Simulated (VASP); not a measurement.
# Nb3W (Cmmm) in VASP: a series of runs

The runs below take Nb3W through single point, with PBEsol.

All numbers are computed with VASP 6.6.1; they aren't measurements. Logs are shortened: lines on timing, memory, paths and dates and some standing lists are left out, and cuts for length are marked.

### 1 The cell of the first run

It takes space group Cmmm (No. 65, orthorhombic). The conventional cell has a = 3.384 Å, b = 4.450 Å, c = 9.192 Å, α = 90.00°, β = 90.00°, γ = 90.00°. Nb (site symmetry mm2) has 4 W at 2.73 to 3.09 Å and 10 Nb at 2.80 to 3.38 Å within 3.6 Å. Within 3.7 Å of Nb (site symmetry mmm) lie 14 Nb at 2.80 to 3.38 Å. Within 3.6 Å of W (site symmetry mmm) lie 8 Nb at 2.73 to 3.09 Å and 6 W at 2.80 to 3.38 Å.

### 2 Single point, PBEsol (Au replaced by W, lengths x 1.025, strained)

File INCAR:

```
PREC = Accurate ; ENCUT = 520
EDIFF = 1E-6 ; ISMEAR = 0
SIGMA = 0.1 ; LREAL = False
LASPH = True ; NELM = 100
ALGO = Normal ; ISIF = 2
LWAVE = False ; LCHARG = True
GGA = PS ; LELF = True
LVHAR = True ; NBANDS = 34
```

File KPOINTS:

```
Automatic mesh
0
Gamma
  16 16 6
```

File POSCAR:

```
Nb3W
1.0
    1.6918307114     -2.2249753080      0.0000000000
    1.6918307114      2.2249753080      0.0000000000
    0.0000000000      0.0000000000      9.1923789398
Nb W
3 1
Direct
    0.5000000000      0.5000000000      0.7670205341
    0.0000000000      0.0000000000      0.5000000000
    0.5000000000      0.5000000000      0.2329794659
    0.0000000000      0.0000000000      0.0000000000
```

Potentials or basis: VASP PAW PBE potentials, release 64 (Nb_sv, W_sv).

Launch:

```bash
> cat potpaw_PBE.64/Nb_sv/POTCAR potpaw_PBE.64/W_sv/POTCAR > POTCAR
> mpirun -np 1 vasp_std > vasp.out
```

OUTCAR:

```text
PREC = Accurate
   ENCUT = 520
   EDIFF = 1E-6
   ISMEAR = 0
   LREAL = False
   LASPH = True
   NELM = 100
   ISIF = 2
   GGA = PS

 ion  position               nearest neighbor table
   1  0.500  0.500  0.767-   4 2.73   4 2.73   2 2.98   2 2.98   4 3.09   4 3.09
   2  0.000  0.000  0.500-   1 2.98   3 2.98   1 2.98   3 2.98
   3  0.500  0.500  0.233-   4 2.73   4 2.73   2 2.98   2 2.98   4 3.09   4 3.09
   4  0.000  0.000  0.000-   1 2.73   3 2.73   1 2.73   3 2.73   1 3.09   3 3.09   1 3.09   3 3.09

  LATTYP: Found a base centered orthorhombic cell.
 ALAT       =     3.3836614228
 B/A-ratio  =     1.3151288087
 C/A-ratio  =     2.7166958484

  Lattice vectors:

 A1 = (   1.6918307114,  -2.2249753080,   0.0000000000)
 A2 = (   1.6918307114,   2.2249753080,   0.0000000000)
 A3 = (   0.0000000000,   0.0000000000,   9.1923789398)

Analysis of symmetry for initial positions (statically):
=====================================================================
 Subroutine PRICEL returns:
 Original cell was already a primitive cell.

 Routine SETGRP: Setting up the symmetry group for a
 base centered orthorhombic supercell.

 Subroutine GETGRP returns: Found  8 space group operations
 (whereof  8 operations were pure point group operations)
 out of a pool of  8 trial point group operations.

The static configuration has the point symmetry D_2h.

Analysis of symmetry for dynamics (positions and initial velocities):
=====================================================================
 Subroutine PRICEL returns:
 Original cell was already a primitive cell.

 Routine SETGRP: Setting up the symmetry group for a
 base centered orthorhombic supercell.

 Subroutine GETGRP returns: Found  8 space group operations
 (whereof  8 operations were pure point group operations)
 out of a pool of  8 trial point group operations.

The dynamic configuration has the point symmetry D_2h.

 Subroutine INISYM returns: Found  8 space group operations
 (whereof  8 operations are pure point group operations),
 and found     1 'primitive' translations

----------------------------------------------------------------------------------------

                                     Primitive cell

  volume of cell :      69.2054

  direct lattice vectors                    reciprocal lattice vectors
     1.691830711 -2.224975308  0.000000000     0.295537843 -0.224721595  0.000000000
     1.691830711  2.224975308  0.000000000     0.295537843  0.224721595  0.000000000
     0.000000000  0.000000000  9.192378940     0.000000000  0.000000000  0.108785768

  length of vectors
     2.795139760  2.795139760  9.192378940     0.371271346  0.371271346  0.108785768

  position of ions in fractional coordinates (direct lattice)
     0.500000000  0.500000000  0.767020534
     0.000000000  0.000000000  0.500000000
     0.500000000  0.500000000  0.232979466
     0.000000000  0.000000000  0.000000000

  ion indices of the primitive-cell ions
   primitive index   ion index
                 1           1
                 2           2
                 3           3
                 4           4

----------------------------------------------------------------------------------------

 KPOINTS: Automatic mesh

Automatic generation of k-mesh.
 Grid dimensions read from file:
 generate k-points for:   16   16    6

 Generating k-lattice:

  Cartesian coordinates                     Fractional coordinates (reciprocal lattice)
     0.018471115 -0.014045100  0.000000000     0.062500000  0.000000000  0.000000000
     0.018471115  0.014045100  0.000000000     0.000000000  0.062500000  0.000000000
     0.000000000  0.000000000  0.018130961     0.000000000  0.000000000  0.166666667

  Length of vectors
     0.023204459  0.023204459  0.018130961

  Shift w.r.t. Gamma in fractional coordinates (k-lattice)
     0.000000000  0.000000000  0.000000000

 Subroutine IBZKPT returns following result:
 ===========================================

 Found    292 irreducible k-points:

 Following reciprocal coordinates:
            Coordinates               Weight
  0.000000  0.000000  0.000000      1.000000
  0.062500 -0.000000  0.000000      4.000000
  0.125000 -0.000000  0.000000      4.000000
  0.187500  0.000000  0.000000      4.000000
  0.250000 -0.000000  0.000000      4.000000
  0.312500 -0.000000  0.000000      4.000000
[... 16 lines left out ...]
 -0.125000  0.062500  0.000000      4.000000
 -0.062500  0.062500  0.000000      2.000000
 [... further k-points ...]
   k-points           NKPTS =    292   k-points in BZ     NKDIM =    292   number of bands    NBANDS=     34
   number of dos      NEDOS =    301   number of ions     NIONS =      4
   total plane-waves  NPLWV =  40320
   dimension x,y,z NGX =    24 NGY =   24 NGZ =   70
   dimension x,y,z NGXF=    48 NGYF=   48 NGZF=  140
   ions per type =               3   1
   NGX,Y,Z   is equivalent  to a cutoff of  14.27, 14.27, 12.66 a.u.
   NGXF,Y,Z  is equivalent  to a cutoff of  28.55, 28.55, 25.32 a.u.
 SYSTEM =  unknown system
   PREC   = accura    normal or accurate (medium, high low for compatibility)
   ISTART =      0    job   : 0-new  1-cont  2-samecut
   ICHARG =      2    charge: 1-file 2-atom 10-const
   ISPIN  =      1    spin polarized calculation?
   LNONCOLLINEAR =      F non collinear calculations
   LSORBIT =      F    spin-orbit coupling
   LASPH  =      T    aspherical Exc in radial PAW
   ENCUT  =  520.0 eV  38.22 Ry    6.18 a.u.   5.20  5.20 17.09*2*pi/ulx,y,z
   NELM   =    100;   NELMIN=  2; NELMDL= -5     # of ELM steps
   EDIFF  = 0.1E-05   stopping-criterion for ELM
   LREAL  =      F    real-space projection
   EDIFFG = 0.1E-04   stopping-criterion for IOM
   NSW    =      0    number of steps for IOM
   IBRION =     -1    ionic relax: 0-MD 1-quasi-New 2-CG
   NFREE  =      0    steps in history (QN), initial steepest desc. (CG)
   ISIF   =      2    stress and relaxation
   ISYM   =      2    0-nonsym 1-usesym 2-fastsym
   POTIM  = 0.5000    time-step for ionic-motion
   TEBEG  =    0.0;   TEEND  =   0.0 temperature during run
   PSTRESS=    0.0 pullay stress
   NELECT =      53.0000    total number of electrons
   NUPDOWN=      -1.0000    fix difference up-down
   EMIN   =  10.00;   EMAX   =-10.00  energy-range for DOS
   EFERMI =   0.00;   METHOD = LEGACY
   ISMEAR =     0;   SIGMA  =   0.10  broadening in eV -4-tet -1-fermi 0-gaus
   EFERMI_NEDOS =   21; number of points for ismear=-14 and -15
   IALGO  =     38    algorithm
   IMIX   =      4    mixing-type and parameters
     AMIX     =   0.40;   BMIX     =  1.00
     AMIX_MAG =   1.60;   BMIX_MAG =  1.00
  volume/ion in A,a.u.               =      17.30       116.76
  Fermi-wavevector in a.u.,A,eV,Ry     =   1.497799  2.830429 30.523323  2.243401
  Thomas-Fermi vector in A             =   2.609640
   LORBIT       =      0    0 simple, 1 ext, 2 COOP (PROOUT), +10 PAW based schemes
   GGA     = PS    functional components
   LHFCALC =     F    Hartree Fock is set to
   AEXX    =    0.0000 exact exchange contribution
   IVDW    =     0    specifies the selected vdW correction
   LEPSILON=     F    determine dielectric tensor
   LRPA    =     F    only Hartree local field effects (RPA)
 non-spin polarized calculation
 Gauss-broadening in eV      SIGMA  =   0.10
  energy-cutoff  :      520.00
  volume of cell :       69.21
 maximum number of plane-waves:      1886
 NGX is ok and might be reduce to    24
   NGX = 11   NGY = 11   NGZ = 35

 number of electron      53.0000001 magnetization

 Free energy of the ion-electron system (eV)
  ---------------------------------------------------
  ext. energy  EPLUGINS =         0.00000000
  ---------------------------------------------------
  free energy    TOTEN  =       -46.56663701 eV

  energy without entropy =      -46.54575444  energy(sigma->0) =      -46.55619572

 E-fermi :  11.1177     XC(G=0): -12.9303

 val. band max:       11.1171545051   @ k =   0.4375   0.1875   0.0000
 cond. band min:      11.1177669004   @ k =   0.5000   0.1875   0.0000
 fundamental gap:      0.0006123953
 Fermi energy:        11.1176750756

 k-point     1 :       0.0000    0.0000    0.0000
  band No.  band energies     occupation
      1     -62.3104      2.00000
      2     -43.1129      2.00000
      3     -43.0508      2.00000
      4     -42.9946      2.00000
      5     -26.6064      2.00000
      6     -26.2673      2.00000
[... 26 lines left out ...]
     33      14.1139      0.00000
     34      14.5354      0.00000

 k-point     2 :       0.0625   -0.0000    0.0000
  band No.  band energies     occupation
      1     -62.3085      2.00000
      2     -43.1063      2.00000
      3     -43.0451      2.00000
      4     -42.9901      2.00000
      5     -26.6028      2.00000
      6     -26.2821      2.00000
[... 26 lines left out ...]
     33      14.0200      0.00000
     34      14.2977      0.00000

 k-point     3 :       0.1250   -0.0000    0.0000
  band No.  band energies     occupation
      1     -62.3031      2.00000
      2     -43.0871      2.00000
      3     -43.0288      2.00000
      4     -42.9774      2.00000
      5     -26.5926      2.00000
      6     -26.3374      2.00000
[... 26 lines left out ...]
     33      14.3231      0.00000
     34      14.3616      0.00000
[... 704 lines left out ...]
 k-point    23 :      -0.1250    0.0625    0.0000
  band No.  band energies     occupation
      1     -62.3017      2.00000
      2     -43.0850      2.00000
      3     -43.0253      2.00000
      4     -42.9724      2.00000
      5     -26.5899      2.00000
      6     -26.3258      2.00000
[... 26 lines left out ...]
     33      13.8403      0.00000
     34      13.9124      0.00000

 k-point    24 :      -0.0625    0.0625    0.0000
  band No.  band energies     occupation
      1     -62.3069      2.00000
      2     -43.1019      2.00000
      3     -43.0406      2.00000
      4     -42.9854      2.00000
      5     -26.5997      2.00000
      6     -26.2846      2.00000
[... 26 lines left out ...]
     33      13.7461      0.00000
     34      14.0795      0.00000

 [... further k-points ...]

------------------------ aborting loop because EDIFF is reached ----------------------------------------

  FORCE on cell =-STRESS in cart. coord.  units (eV):
  Direction    XX          YY          ZZ          XY          YZ          ZX
  --------------------------------------------------------------------------------------
  -------------------------------------------------------------------------------------
  Total       -3.9769637      0.8606593      0.5037374     -0.0000000      0.0000000      0.0000000
  in kB      -92.0708583     19.9251619     11.6620458     -0.0000000      0.0000000      0.0000000
  external PRESSURE =     -20.1612169 kB  Pullay stress =       0.0000000 kB

 VOLUME and BASIS-vectors are now :
 -----------------------------------------------------------------------------
  energy-cutoff  :      520.00
  volume of cell :       69.21
      direct lattice vectors                 reciprocal lattice vectors
     1.691830711 -2.224975308  0.000000000     0.295537843 -0.224721595  0.000000000
     1.691830711  2.224975308  0.000000000     0.295537843  0.224721595  0.000000000
     0.000000000  0.000000000  9.192378940     0.000000000  0.000000000  0.108785768

 POSITION                                       TOTAL-FORCE (eV/Angst)
 -----------------------------------------------------------------------------------
      1.69183      0.00000      7.05074         0.000000      0.000000     -0.938618
      0.00000      0.00000      4.59619        -0.000000      0.000000      0.000000
      1.69183      0.00000      2.14164         0.000000      0.000000      0.938618
      0.00000      0.00000      0.00000        -0.000000     -0.000000      0.000000
 -----------------------------------------------------------------------------------
    total drift:                               -0.000000     -0.000000      0.000000

  FREE ENERGIE OF THE ION-ELECTRON SYSTEM (eV)
  ---------------------------------------------------
  free  energy   TOTEN  =       -46.5666370061 eV

  energy  without entropy=      -46.5457544394  energy(sigma->0) =      -46.55619572
```

It took 9.3 min on 1 thread of Intel Xeon Platinum 8488C (Sapphire Rapids), shared host; peak memory 0.63 GiB.

Results:

```
Free energy   : -46.5666 eV
Pressure      : -2.0 GPa
Largest force : 0.939 eV/Å
```

Forces in eV/Å, atoms in the order of the input:
```
Nb   0.000  0.000 -0.939
Nb   0.000  0.000  0.000
Nb   0.000  0.000  0.939
W    0.000  0.000  0.000
```

Levels at points of the mesh, in eV from the Fermi level:
| k point | band 23 | band 24 | band 25 | band 26 | band 27 | band 28 | band 29 | band 30 |
| --- | --- | --- | --- | --- | --- | --- | --- | --- |
| (0.00, 0.00, 0.00) | -1.39 | -0.55 | -0.31 | -0.26 | -0.17 | 0.56 | 2.27 | 2.35 |
| (0.50, 0.00, 0.00) | -1.71 | -1.63 | -0.82 | -0.73 | 1.84 | 2.11 | 2.15 | 2.38 |
| (0.50, 0.50, 0.00) | -2.00 | -1.90 | 0.28 | 0.28 | 1.46 | 1.88 | 2.62 | 3.68 |
| (0.00, 0.00, 0.50) | -0.73 | -0.58 | -0.04 | 0.02 | 0.19 | 0.50 | 1.29 | 1.44 |
| (0.50, 0.00, 0.50) | -1.59 | -1.48 | 0.07 | 0.45 | 0.81 | 0.81 | 2.08 | 2.36 |
| (0.50, 0.50, 0.50) | -2.43 | -1.13 | 0.02 | 0.69 | 2.19 | 2.62 | 2.64 | 3.54 |

Caveat: the cell differs from its parent crystal (Au replaced by W, lengths x 1.025, strained); the PAW data sets were made with another functional, which shifts forces and pressure a little; spin-orbit coupling is left out, which moves the levels of the heavy elements.

(Continued in part 2 of 2.)
